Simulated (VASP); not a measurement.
## GaP: pressure against volume scale, fitted and tested on a withheld row

System: GaP, 1 Ga and 1 P in the cell, space group F-43m. From the study “A VASP study of GaP (PBE + D3(BJ)): structure first, properties next”.

Method: PBE with D3(BJ); plane waves and PAW (Ga_d, P) (VASP 6.6.1). Settings shared by all rows: PAW datasets (Ga_d, P), PAW release PBE 64, 7×7×7 k-mesh, ENCUT 400 eV, ISMEAR 0, SIGMA 0.05 eV. The other levels ran on the cell relaxed with PBE + D3(BJ), and without spin-orbit coupling unless named. Semilocal functionals usually underestimate gaps. No search among competing phases was made, and a listed structure need not be the one stable at ambient conditions. All values are for a static lattice at zero temperature.

Computed values, one withheld:

```
volume scale  pressure (GPa)
        0.94            5.91
        0.96            3.71
        0.98               ?
           1           -0.05
        1.02           -1.65
        1.04           -3.08
        1.06           -4.36
```

Q: Choose a law, fit it, and give the withheld pressure (volume scale = 0.98).

**Law.** The bulk modulus is B = −dP/d ln V, and it changes with volume, so the pressure is fitted as a parabola in u = ln(V/1). In symbols, P = c0 + c1 u + c2 u², with pressure in GPa.

**Fit.** Least squares on 6 rows gives c0 = -0.048862, c1 = -84.718 and c2 = 185.72.

| volume scale | u | computed | fit | computed − fit |
| --- | --- | --- | --- | --- |
| 0.94 | -0.061875 | 5.91 | 5.904 | 0.006 |
| 0.96 | -0.040822 | 3.71 | 3.719 | -0.009 |
| 1 | 0 | -0.05 | -0.049 | -0.001 |
| 1.02 | 0.019803 | -1.65 | -1.654 | 0.004 |
| 1.04 | 0.039221 | -3.08 | -3.086 | 0.006 |
| 1.06 | 0.058269 | -4.36 | -4.355 | -0.005 |

At V = 1, where u = 0, the slope gives B = −dP/d ln V = 84.7 GPa. The fit crosses zero pressure at u = -5.8e-4, V = 0.9994.

**Prediction.** At volume scale = 0.98, u = -0.020203, so the law predicts 1.738 GPa. The computed value is 1.73 GPa, 0.008 below the prediction (0.5 % of it). The row lies between fitted rows, so this is an interpolation. The miss is 1.5 times the rms residual of the fit, 0.006.

Wall times in the study that this comes from, which may hold more runs than are used here (VASP, SCF, PBE+D3(BJ), GaP, 2 atoms, k-mesh 7×7×7, cutoff 400 eV): 5 runs, 5.4 to 5.6 s each, on 2 MPI ranks of Intel Xeon Platinum 8259CL at 2.50GHz (Skylake/Cascade Lake), shared host.

[Lines on the potential files, build, host, timing and source positions are cut from VASP's logs without a mark.]

[Logs are printed without paths, hosts, clocks, repeated set-up lines and the standing remarks that a program may print on its own settings, such as how far it seeks lower states.]

[Hosts, paths, dates, database ids (printed as entryN), source tags and the programs' standing remarks are cut or masked in the printed files.]

[A measured line is paired with the nearest computed mode of its activity, which favours agreement.]

[In band tables of VASP the shares of atoms and orbitals are scaled to a sum of 1 inside the atoms' spheres.]
